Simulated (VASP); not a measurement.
Data:

```
CuCl
1.0
    0.00000     2.67317     2.67317
    2.67317     0.00000     2.67317
    2.67317     2.67317     0.00000
Cu Cl
1 1
Direct
  0.00000   0.00000   0.00000
  0.25000   0.25000   0.25000
```

Level of theory: r2SCAN meta-GGA with spin-orbit coupling, VASP's PBE PAW potentials (set 64) (plane waves; VASP 6.6.1). Settings: 400 eV cut-off, 8×8×8 Γ-centred mesh, Gaussian smearing of 0.050 eV, potentials Cu Cl.

### Question
Give the energies of bands 9 to 22 at the high-symmetry points, in eV from the valence-band maximum.

### Answer

```csv
band,Γ,X,U,L,W
9,-1.67,-1.85,-2.02,-1.72,-1.96
10,-1.67,-1.85,-1.87,-1.72,-1.95
11,-1.67,-1.58,-1.67,-1.55,-1.76
12,-1.67,-1.58,-1.55,-1.55,-1.66
13,-0.10,-1.44,-1.51,-1.44,-1.55
14,-0.10,-1.44,-1.42,-1.44,-1.43
15,-0.10,-1.26,-1.30,-0.74,-1.26
16,-0.10,-1.26,-1.05,-0.74,-1.24
17,0.00,-1.19,-1.04,-0.60,-0.97
18,0.00,-1.19,-0.94,-0.60,-0.81
19,0.89,3.58,4.44,3.29,5.25
20,0.89,3.58,4.44,3.29,5.25
21,7.04,4.83,5.57,7.24,5.82
22,7.04,4.83,5.59,7.24,5.85
```

The gap is direct, 0.89 eV, from the valence maximum at Γ to the conduction minimum at Γ.

Measured: gap 3.39 eV at 2 K (computed value off by -2.50 eV), as given by arXiv:1206.3780.

The compound is CuCl in the zinc blende structure. It was relaxed first.
